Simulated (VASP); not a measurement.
For cubic CsF (rock salt), PBEsol GGA, VASP's PBE PAW potentials (set 64) (VASP) gives ε∞ = 2.42, a static ε₀ = 9.42 and a transverse optical mode at 120 cm⁻¹.

Estimate the longitudinal optical frequency at Γ.

By the Lyddane-Sachs-Teller relation, ω_LO = ω_TO √(ε₀/ε∞) = 120 × √(9.42/2.42) = 237 cm⁻¹.

Measured: ε∞ 2.16 at 297 K (computed value off by +11.8 %), as given by H. H. Li, Journal of Physical and Chemical Reference Data (1976), doi:10.1063/1.555536 [long-wavelength limit of the electronic terms of a dispersion formula fitted to measured refractive indices over 0.15-30.0 um; lattice terms left out].

The compound is CsF in the rock salt structure. It was relaxed first.
